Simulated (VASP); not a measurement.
# GaPt (P2_13) in VASP: further runs, part 2 of 3

VASP 6.6.1. The steps go on from the part before.

## (3) Band structure, PBEsol, spin-orbit coupling, no magnetisation

File INCAR:

```
PREC = Accurate
ENCUT = 520
EDIFF = 1E-6
ISMEAR = 1
SIGMA = 0.1
LREAL = False
LASPH = True
NELM = 80
ALGO = Fast
ISIF = 2
LWAVE = False
LCHARG = False
LNONCOLLINEAR = True
MAGMOM = 0 0 0 0 0 0 0 0 0 0 0 0 0 0 0 0 0 0 0 0 0 0 0 0
LORBIT = 11
LSORBIT = True
GGA_COMPAT = False
LMAXMIX = 4
GGA = PS
KPAR = 4
```

File KPOINTS:

```
regular mesh
0
Gamma
  8 8 8
```

File POSCAR:

```
GaPt                                    
1.0
    4.9033075710      0.0000000000      0.0000000000
    0.0000000000      4.9033075710     -0.0000000000
   -0.0000000000      0.0000000000      4.9033075710
  Ga              Pt            
     4     4
Direct
     0.0931818668664574    0.0931818668664574    0.0931818668664574
     0.4068181331335426    0.9068181331335425    0.5931818668664575
     0.9068181331335425    0.5931818668664575    0.4068181331335426
     0.5931818668664575    0.4068181331335426    0.9068181331335425
     0.3984066368294047    0.3984066368294047    0.3984066368294047
     0.1015933631705953    0.6015933631705953    0.8984066368294047
     0.6015933631705953    0.8984066368294047    0.1015933631705953
     0.8984066368294047    0.1015933631705953    0.6015933631705953
```

KPOINTS_OPT is that of step 2.

Potentials or basis: VASP PAW PBE potentials, release 64 (Ga_d, Pt).

On the command line:

```
> cat potpaw_PBE.64/Ga_d/POTCAR potpaw_PBE.64/Pt/POTCAR > POTCAR
> mpirun -np 4 vasp_ncl > vasp.out
```

OUTCAR:

```text
PREC = Accurate
   ENCUT = 520
   EDIFF = 1E-6
   ISMEAR = 1
   LREAL = False
   LASPH = True
   NELM = 80
   ISIF = 2
   LNONCOLLINEAR = True
   LORBIT = 11
   LSORBIT = True
   GGA = PS

 ion  position               nearest neighbor table
   1  0.093  0.093  0.093-   5 2.59   6 2.59   7 2.59   8 2.59   6 2.67   8 2.67   7 2.67
   2  0.407  0.907  0.593-   6 2.59   5 2.59   7 2.59   8 2.59   7 2.67   5 2.67   8 2.67
   3  0.907  0.593  0.407-   7 2.59   6 2.59   5 2.59   8 2.59   8 2.67   6 2.67   5 2.67
   4  0.593  0.407  0.907-   8 2.59   6 2.59   7 2.59   5 2.59   6 2.67   5 2.67   7 2.67
   5  0.398  0.398  0.398-   1 2.59   2 2.59   3 2.59   4 2.59   2 2.67   4 2.67   3 2.67   6 3.02
                             7 3.02   8 3.02   6 3.02   7 3.02   8 3.02
   6  0.102  0.602  0.898-   2 2.59   1 2.59   3 2.59   4 2.59   3 2.67   1 2.67   4 2.67   8 3.02
                             5 3.02   5 3.02   8 3.02   7 3.02   7 3.02
   7  0.602  0.898  0.102-   3 2.59   2 2.59   1 2.59   4 2.59   4 2.67   2 2.67   1 2.67   8 3.02
                             5 3.02   8 3.02   5 3.02   6 3.02   6 3.02
   8  0.898  0.102  0.602-   4 2.59   2 2.59   3 2.59   1 2.59   2 2.67   1 2.67   3 2.67   7 3.02
                             5 3.02   7 3.02   6 3.02   6 3.02   5 3.02

  LATTYP: Found a simple cubic cell.
 ALAT       =     4.9033075710

  Lattice vectors:

 A1 = (   4.9033075710,   0.0000000000,   0.0000000000)
 A2 = (   0.0000000000,   4.9033075710,   0.0000000000)
 A3 = (   0.0000000000,   0.0000000000,   4.9033075710)

Analysis of symmetry for initial positions (statically):
=====================================================================
 Subroutine PRICEL returns:
[... 2983 lines left out ...]
     0.0000000     0.0000000     0.0000000     0.0000000     0.0000000     0.0000000     0.0000000
     0.0000000     0.0000000     0.0000000     0.0000000     0.0000000     0.0000000     0.0000000

 total charge

# of ion       s       p       d       tot
------------------------------------------
    1        0.838   0.799  10.055  11.691
    2        0.838   0.799  10.055  11.691
    3        0.838   0.799  10.055  11.691
    4        0.838   0.799  10.055  11.691
    5        0.621   0.620   8.172   9.414
    6        0.621   0.620   8.172   9.414
    7        0.621   0.620   8.172   9.414
    8        0.621   0.620   8.172   9.414
--------------------------------------------------
tot          5.837   5.676  72.908  84.421

 magnetization (x)

# of ion       s       p       d       tot
------------------------------------------
    1        0.000   0.000   0.000   0.000
    2       -0.000  -0.000  -0.000  -0.000
    3       -0.000  -0.000  -0.000  -0.000
    4        0.000   0.000   0.000   0.000
    5       -0.000   0.000   0.000   0.000
    6        0.000  -0.000  -0.000  -0.000
    7        0.000  -0.000  -0.000  -0.000
    8       -0.000   0.000   0.000   0.000
--------------------------------------------------
tot          0.000  -0.000  -0.000  -0.000

 magnetization (y)

# of ion       s       p       d       tot
------------------------------------------
    1        0.000   0.000   0.000   0.000
    2       -0.000  -0.000  -0.000  -0.000
    3        0.000   0.000   0.000   0.000
    4       -0.000  -0.000  -0.000  -0.000
    5       -0.000   0.000   0.000   0.000
    6        0.000  -0.000  -0.000  -0.000
    7       -0.000   0.000   0.000   0.000
    8        0.000  -0.000  -0.000  -0.000
--------------------------------------------------
tot         -0.000  -0.000  -0.000  -0.000

 magnetization (z)

# of ion       s       p       d       tot
------------------------------------------
    1        0.000   0.000   0.000   0.000
    2        0.000   0.000   0.000   0.000
    3       -0.000  -0.000  -0.000  -0.000
    4       -0.000  -0.000  -0.000  -0.000
    5       -0.000   0.000   0.000   0.000
    6       -0.000   0.000   0.000   0.000
    7        0.000  -0.000  -0.000  -0.000
    8        0.000  -0.000  -0.000  -0.000
--------------------------------------------------
tot         -0.000  -0.000  -0.000  -0.000
```

OSZICAR:

```text
N       E                     dE             d eps       ncg     rms          rms(c)
DAV:   1     0.137454412307E+04    0.13745E+04   -0.35477E+04 13760   0.296E+03
DAV:   2     0.266491388887E+03   -0.11081E+04   -0.10506E+04 12320   0.899E+02
[... 38 lines left out ...]
       N       E                     dE             ncg
DAV:   1     0.818012620813E+05   -0.35374E+05    11450
DAV:   2     0.303309543599E+05   -0.51470E+05    10120
DAV:   3     0.167933906893E+05   -0.13538E+05    12404
DAV:   4     0.157301913783E+05   -0.10632E+04    11354
DAV:   5     0.156622918239E+05   -0.67900E+02    14352
DAV:   6     0.156607862868E+05   -0.15055E+01    13124
DAV:   7     0.156607300477E+05   -0.56239E-01    14366
DAV:   8     0.156607288278E+05   -0.12199E-02    13110
DAV:   9     0.156607287941E+05   -0.33691E-04    13192
DAV:  10     0.156607287936E+05   -0.53709E-06     6814
```

stdout:

```text
POSCAR found type information on POSCAR GaPt
 POSCAR found :  2 types and       8 ions
 scaLAPACK will be used
 -----------------------------------------------------------------------------
|                                                                             |
|                                                                             |
|     You enforced a specific xc type in the INCAR file but a different       |
|     I HOPE YOU KNOW WHAT YOU ARE DOING!                                     |
|                                                                             |
 -----------------------------------------------------------------------------

 LDA part: xc-table for (Slater+PW92), standard interpolation
 POSCAR, INCAR and KPOINTS ok, starting setup
 FFT: planning ... GRIDC
 FFT: planning ... GRID_SOFT
 FFT: planning ... GRID
 WAVECAR not read
 entering main loop
 Start KPOINTS_OPT (optional k-point list driver)
k-point batch [1-56\158]
k-point batch [57-112\158]
k-point batch [113-158\158]
```

Wall time 12 min (4 MPI ranks of AMD EPYC 9R45 (Zen 5), shared host); peak memory 1.7 GiB.

Results:

- Free energy: -47.8443 eV
- Pressure: -0.1 GPa
- Largest force: 0.012 eV/Å
- Valence electrons inside the program's atomic spheres: Ga 11.69; Pt 9.41

Forces on the atoms (eV/Å):
```
Ga   0.007  0.007  0.007
Ga  -0.007 -0.007  0.007
Ga  -0.007  0.007 -0.007
Ga   0.007 -0.007 -0.007
Pt  -0.001 -0.001 -0.001
Pt   0.001  0.001 -0.001
Pt   0.001 -0.001  0.001
Pt  -0.001  0.001  0.001
```

Caveat: the PAW data sets were made with another functional, which shifts forces and pressure a little.

## (4) Density of states, PBEsol

POSCAR is that of step 3.

File INCAR.step1:

```
  PREC = Accurate
  ENCUT = 520
  EDIFF = 1E-6
  ISMEAR = 1
  SIGMA = 0.1
  LREAL = F
  LASPH = T
  NELM = 80
  ALGO = Fast
  ISIF = 2
  LWAVE = F
  LCHARG = T
  LMAXMIX = 4
  GGA = PS
  NBANDS = 56
  KPAR = 4
```

File KPOINTS.step1:

```
regular mesh
0
Gamma
  8 8 8
```

File INCAR.step2:

```
  PREC = Accurate
  ENCUT = 520
  EDIFF = 1E-6
  ISMEAR = -5
  SIGMA = 0.1
  LREAL = F
  LASPH = T
  NELM = 80
  ALGO = Fast
  ISIF = 2
  LWAVE = F
  LCHARG = F
  LMAXMIX = 4
  GGA = PS
  LORBIT = 10
  NBANDS = 56
  KPAR = 4
  NEDOS = 2001
  ICHARG = 11
```

File KPOINTS.step2:

```
regular mesh
0
Gamma
  12 12 12
```

Potentials or basis: VASP PAW PBE potentials, release 64 (Ga_d, Pt).

On the command line:

```
> cat potpaw_PBE.64/Ga_d/POTCAR potpaw_PBE.64/Pt/POTCAR > POTCAR
> cp INCAR.step1 INCAR
> cp KPOINTS.step1 KPOINTS
> mpirun -np 4 vasp_std > vasp.out
> cp INCAR.step2 INCAR
> cp KPOINTS.step2 KPOINTS
> mpirun -np 4 vasp_std > vasp.out
```

OUTCAR:

```text
PREC = Accurate
   ENCUT = 520
   EDIFF = 1E-6
   ISMEAR = -5
   LREAL = F
   LASPH = T
   NELM = 80
   ISIF = 2
   GGA = PS
   LORBIT = 10
   ICHARG = 11

 ion  position               nearest neighbor table
   1  0.093  0.093  0.093-   5 2.59   6 2.59   7 2.59   8 2.59   6 2.67   8 2.67   7 2.67
   2  0.407  0.907  0.593-   6 2.59   5 2.59   7 2.59   8 2.59   7 2.67   5 2.67   8 2.67
   3  0.907  0.593  0.407-   7 2.59   6 2.59   5 2.59   8 2.59   8 2.67   6 2.67   5 2.67
   4  0.593  0.407  0.907-   8 2.59   6 2.59   7 2.59   5 2.59   6 2.67   5 2.67   7 2.67
   5  0.398  0.398  0.398-   1 2.59   2 2.59   3 2.59   4 2.59   2 2.67   4 2.67   3 2.67   6 3.02
                             7 3.02   8 3.02   6 3.02   7 3.02   8 3.02
   6  0.102  0.602  0.898-   2 2.59   1 2.59   3 2.59   4 2.59   3 2.67   1 2.67   4 2.67   8 3.02
                             5 3.02   5 3.02   8 3.02   7 3.02   7 3.02
   7  0.602  0.898  0.102-   3 2.59   2 2.59   1 2.59   4 2.59   4 2.67   2 2.67   1 2.67   8 3.02
                             5 3.02   8 3.02   5 3.02   6 3.02   6 3.02
   8  0.898  0.102  0.602-   4 2.59   2 2.59   3 2.59   1 2.59   2 2.67   1 2.67   3 2.67   7 3.02
                             5 3.02   7 3.02   6 3.02   6 3.02   5 3.02

  LATTYP: Found a simple cubic cell.
 ALAT       =     4.9033075710

  Lattice vectors:

 A1 = (   4.9033075710,   0.0000000000,   0.0000000000)
 A2 = (   0.0000000000,   4.9033075710,   0.0000000000)
 A3 = (   0.0000000000,   0.0000000000,   4.9033075710)

Analysis of symmetry for initial positions (statically):
=====================================================================
 Subroutine PRICEL returns:
 Original cell was already a primitive cell.

 Routine SETGRP: Setting up the symmetry group for a
 simple cubic supercell.

 Subroutine GETGRP returns: Found 12 space group operations
 (whereof  3 operations were pure point group operations)
 out of a pool of 48 trial point group operations.

The static configuration has the point symmetry C_3 .
 The point group associated with its full space group is T   .

Analysis of symmetry for dynamics (positions and initial velocities):
=====================================================================
 Subroutine PRICEL returns:
 Original cell was already a primitive cell.

 Routine SETGRP: Setting up the symmetry group for a
 simple cubic supercell.

 Subroutine GETGRP returns: Found 12 space group operations
 (whereof  3 operations were pure point group operations)
 out of a pool of 48 trial point group operations.

The dynamic configuration has the point symmetry C_3 .
 The point group associated with its full space group is T   .

 Subroutine INISYM returns: Found 12 space group operations
 (whereof  3 operations are pure point group operations),
 and found     1 'primitive' translations

----------------------------------------------------------------------------------------

                                     Primitive cell

  volume of cell :     117.8874

  direct lattice vectors                    reciprocal lattice vectors
     4.903307571  0.000000000  0.000000000     0.203943968  0.000000000  0.000000000
     0.000000000  4.903307571  0.000000000     0.000000000  0.203943968  0.000000000
     0.000000000  0.000000000  4.903307571     0.000000000  0.000000000  0.203943968

  length of vectors
     4.903307571  4.903307571  4.903307571     0.203943968  0.203943968  0.203943968

  position of ions in fractional coordinates (direct lattice)
[... 89 lines left out ...]
   LSORBIT =      F    spin-orbit coupling
   LASPH  =      T    aspherical Exc in radial PAW
   ENCUT  =  520.0 eV  38.22 Ry    6.18 a.u.   9.12  9.12  9.12*2*pi/ulx,y,z
   NELM   =     80;   NELMIN=  2; NELMDL=  0     # of ELM steps
   EDIFF  = 0.1E-05   stopping-criterion for ELM
   LREAL  =      F    real-space projection
   EDIFFG = 0.1E-04   stopping-criterion for IOM
   NSW    =      0    number of steps for IOM
   IBRION =     -1    ionic relax: 0-MD 1-quasi-New 2-CG
   NFREE  =      0    steps in history (QN), initial steepest desc. (CG)
   ISIF   =      2    stress and relaxation
   ISYM   =      2    0-nonsym 1-usesym 2-fastsym
   POTIM  = 0.5000    time-step for ionic-motion
   TEBEG  =    0.0;   TEEND  =   0.0 temperature during run
   PSTRESS=    0.0 pullay stress
   NELECT =      92.0000    total number of electrons
   NUPDOWN=      -1.0000    fix difference up-down
   EMIN   =  10.00;   EMAX   =-10.00  energy-range for DOS
   EFERMI =   0.00;   METHOD = LEGACY
   ISMEAR =    -5;   SIGMA  =   0.10  broadening in eV -4-tet -1-fermi 0-gaus
   EFERMI_NEDOS =   21; number of points for ismear=-14 and -15
   IALGO  =     68    algorithm
   IMIX   =      4    mixing-type and parameters
     AMIX     =   0.40;   BMIX     =  1.00
     AMIX_MAG =   1.60;   BMIX_MAG =  1.00
  volume/ion in A,a.u.               =      14.74        99.44
  Fermi-wavevector in a.u.,A,eV,Ry     =   1.507237  2.848266 30.909230  2.271764
  Thomas-Fermi vector in A             =   2.617850
   LORBIT       =     10    0 simple, 1 ext, 2 COOP (PROOUT), +10 PAW based schemes
   GGA     = PS    functional components
   LHFCALC =     F    Hartree Fock is set to
   AEXX    =    0.0000 exact exchange contribution
   IVDW    =     0    specifies the selected vdW correction
   LEPSILON=     F    determine dielectric tensor
   LRPA    =     F    only Hartree local field effects (RPA)
 non-spin polarized calculation
 RMM-DIIS sequential band-by-band and
 Fermi weights with tetrahedron method with Bloechl corrections
  energy-cutoff  :      520.00
  volume of cell :      117.89
 maximum number of plane-waves:      3196

 number of electron      91.9999985 magnetization

 Free energy of the ion-electron system (eV)
  ---------------------------------------------------
  ext. energy  EPLUGINS =         0.00000000
  ---------------------------------------------------
  free energy    TOTEN  =       -46.54352007 eV

  energy without entropy =      -46.54352007  energy(sigma->0) =      -46.54352007

 E-fermi :   9.6283     XC(G=0): -13.0977

 val. band max:        9.7297201794   @ k =   0.5000   0.5000   0.0833
 cond. band min:       9.4630487389   @ k =   0.0000   0.0000   0.0000
 fundamental gap:     -0.2666714405
 Fermi energy:         9.6282539653

 k-point     1 :       0.0000    0.0000    0.0000
  band No.  band energies     occupation
      1      -5.3227      2.00000
      2      -5.3227      2.00000
      3      -5.3227      2.00000
      4      -5.3059      2.00000
      5      -5.3059      2.00000
      6      -5.3059      2.00000
[... 1405 lines left out ...]
     55      15.0937      0.00000
     56      16.7303      0.00000

 [... further k-points ...]

------------------------ aborting loop because EDIFF is reached ----------------------------------------

  FORCE on cell =-STRESS in cart. coord.  units (eV):
  Direction    XX          YY          ZZ          XY          YZ          ZX
  --------------------------------------------------------------------------------------
  -------------------------------------------------------------------------------------
  Total       -0.0321345     -0.0321345     -0.0321345     -0.0000000     -0.0000000     -0.0000000
  in kB       -0.4367317     -0.4367317     -0.4367317     -0.0000000     -0.0000000     -0.0000000
  external PRESSURE =      -0.4367317 kB  Pullay stress =       0.0000000 kB

 VOLUME and BASIS-vectors are now :
 -----------------------------------------------------------------------------
  energy-cutoff  :      520.00
  volume of cell :      117.89
      direct lattice vectors                 reciprocal lattice vectors
     4.903307571  0.000000000  0.000000000     0.203943968  0.000000000  0.000000000
     0.000000000  4.903307571  0.000000000     0.000000000  0.203943968  0.000000000
     0.000000000  0.000000000  4.903307571     0.000000000  0.000000000  0.203943968

 POSITION                                       TOTAL-FORCE (eV/Angst)
 -----------------------------------------------------------------------------------
      0.45690      0.45690      0.45690         0.002903      0.002903      0.002903
      1.99475      4.44641      2.90855        -0.002903     -0.002903      0.002903
      4.44641      2.90855      1.99475        -0.002903      0.002903     -0.002903
      2.90855      1.99475      4.44641         0.002903     -0.002903     -0.002903
      1.95351      1.95351      1.95351        -0.011112     -0.011112     -0.011112
      0.49814      2.94980      4.40516         0.011112      0.011112     -0.011112
      2.94980      4.40516      0.49814         0.011112     -0.011112      0.011112
      4.40516      0.49814      2.94980        -0.011112      0.011112      0.011112
 -----------------------------------------------------------------------------------
    total drift:                                0.000001      0.000000     -0.000000

  FREE ENERGIE OF THE ION-ELECTRON SYSTEM (eV)
  ---------------------------------------------------
  free  energy   TOTEN  =       -46.5435200660 eV

  energy  without entropy=      -46.5435200660  energy(sigma->0) =      -46.54352007

 total charge

# of ion       s       p       d       tot
------------------------------------------
    1        0.838   0.797  10.055  11.690
    2        0.838   0.797  10.055  11.690
    3        0.838   0.797  10.055  11.690
    4        0.838   0.797  10.055  11.690
    5        0.621   0.607   8.186   9.414
    6        0.621   0.607   8.186   9.414
    7        0.621   0.607   8.186   9.414
    8        0.621   0.607   8.186   9.414
--------------------------------------------------
tot          5.834   5.618  72.962  84.415
```

Wall time 2.6 min (4 MPI ranks of AMD EPYC 9R45 (Zen 5), shared host); peak memory 0.6 GiB.

Results:

```
Valence electrons inside the program's atomic spheres : Ga 11.69; Pt 9.41
```

Levels at points of the mesh, in eV from the Fermi level:
```tsv
k point	band 43	band 44	band 45	band 46	band 47	band 48	band 49	band 50
(0.00, 0.00, 0.00)	-1.45	-1.45	-0.17	-0.17	-0.17	3.28	3.28	3.28
(0.50, 0.00, 0.00)	-1.43	-1.43	-0.64	-0.64	1.34	1.34	2.02	2.02
(0.50, 0.50, 0.00)	-2.02	-2.02	0.38	0.38	0.86	0.86	2.59	2.59
(0.50, 0.50, 0.50)	-2.25	-2.25	-0.81	-0.81	-0.81	-0.81	5.63	5.63
```

States per cell in windows of 0.5 eV (zero at the Fermi level; states under -8 eV left out):
```tsv
from (eV)	total	Pt5_d	Pt6_d	Pt7_d	Pt8_d	Ga1_p	Ga2_p
-8.0	1.72	0.11	0.11	0.11	0.11	0.02	0.02
-7.5	1.80	0.17	0.17	0.17	0.17	0.02	0.02
-7.0	0.39	0.03	0.03	0.03	0.03	0.01	0.01
-6.5	1.56	0.16	0.16	0.16	0.16	0.05	0.05
-6.0	2.06	0.25	0.25	0.25	0.25	0.06	0.06
-5.5	3.07	0.47	0.47	0.47	0.47	0.08	0.08
-5.0	4.62	0.83	0.83	0.83	0.83	0.08	0.08
-4.5	5.52	1.05	1.05	1.05	1.05	0.07	0.07
-4.0	4.50	0.83	0.83	0.83	0.83	0.08	0.08
-3.5	4.36	0.84	0.84	0.84	0.84	0.06	0.06
-3.0	4.88	0.98	0.98	0.98	0.98	0.05	0.05
-2.5	4.78	0.97	0.97	0.97	0.97	0.04	0.04
-2.0	2.85	0.58	0.58	0.58	0.58	0.02	0.02
-1.5	1.64	0.29	0.29	0.29	0.29	0.03	0.03
-1.0	1.89	0.28	0.28	0.28	0.28	0.04	0.04
-0.5	1.75	0.22	0.22	0.22	0.22	0.05	0.05
0.0	0.42	0.06	0.06	0.06	0.06	0.01	0.01
0.5	0.69	0.09	0.09	0.09	0.09	0.02	0.02
1.0	1.40	0.15	0.15	0.15	0.15	0.05	0.05
1.5	1.00	0.10	0.10	0.10	0.10	0.03	0.03
2.0	1.49	0.13	0.13	0.13	0.13	0.04	0.04
2.5	2.04	0.15	0.15	0.15	0.15	0.07	0.07
3.0	1.47	0.09	0.09	0.09	0.09	0.06	0.06
3.5	1.85	0.10	0.10	0.10	0.10	0.09	0.09
4.0	1.72	0.08	0.08	0.08	0.08	0.09	0.09
4.5	1.46	0.07	0.07	0.07	0.07	0.08	0.08
5.0	1.56	0.07	0.07	0.07	0.07	0.10	0.10
5.5	1.70	0.07	0.07	0.07	0.07	0.12	0.12
6.0	1.27	0.05	0.05	0.05	0.05	0.09	0.09
6.5	1.32	0.05	0.05	0.05	0.05	0.09	0.09
7.0	0.58	0.02	0.02	0.02	0.02	0.05	0.05
7.5	0.00	0.00	0.00	0.00	0.00	0.00	0.00
```

Caveat: the PAW data sets were made with another functional, which shifts forces and pressure a little; tetrahedron occupations give inexact forces and stress in metals. The run has no spin-orbit coupling, so splittings on Pt are missing.

(Continued in part 3 of 3.)
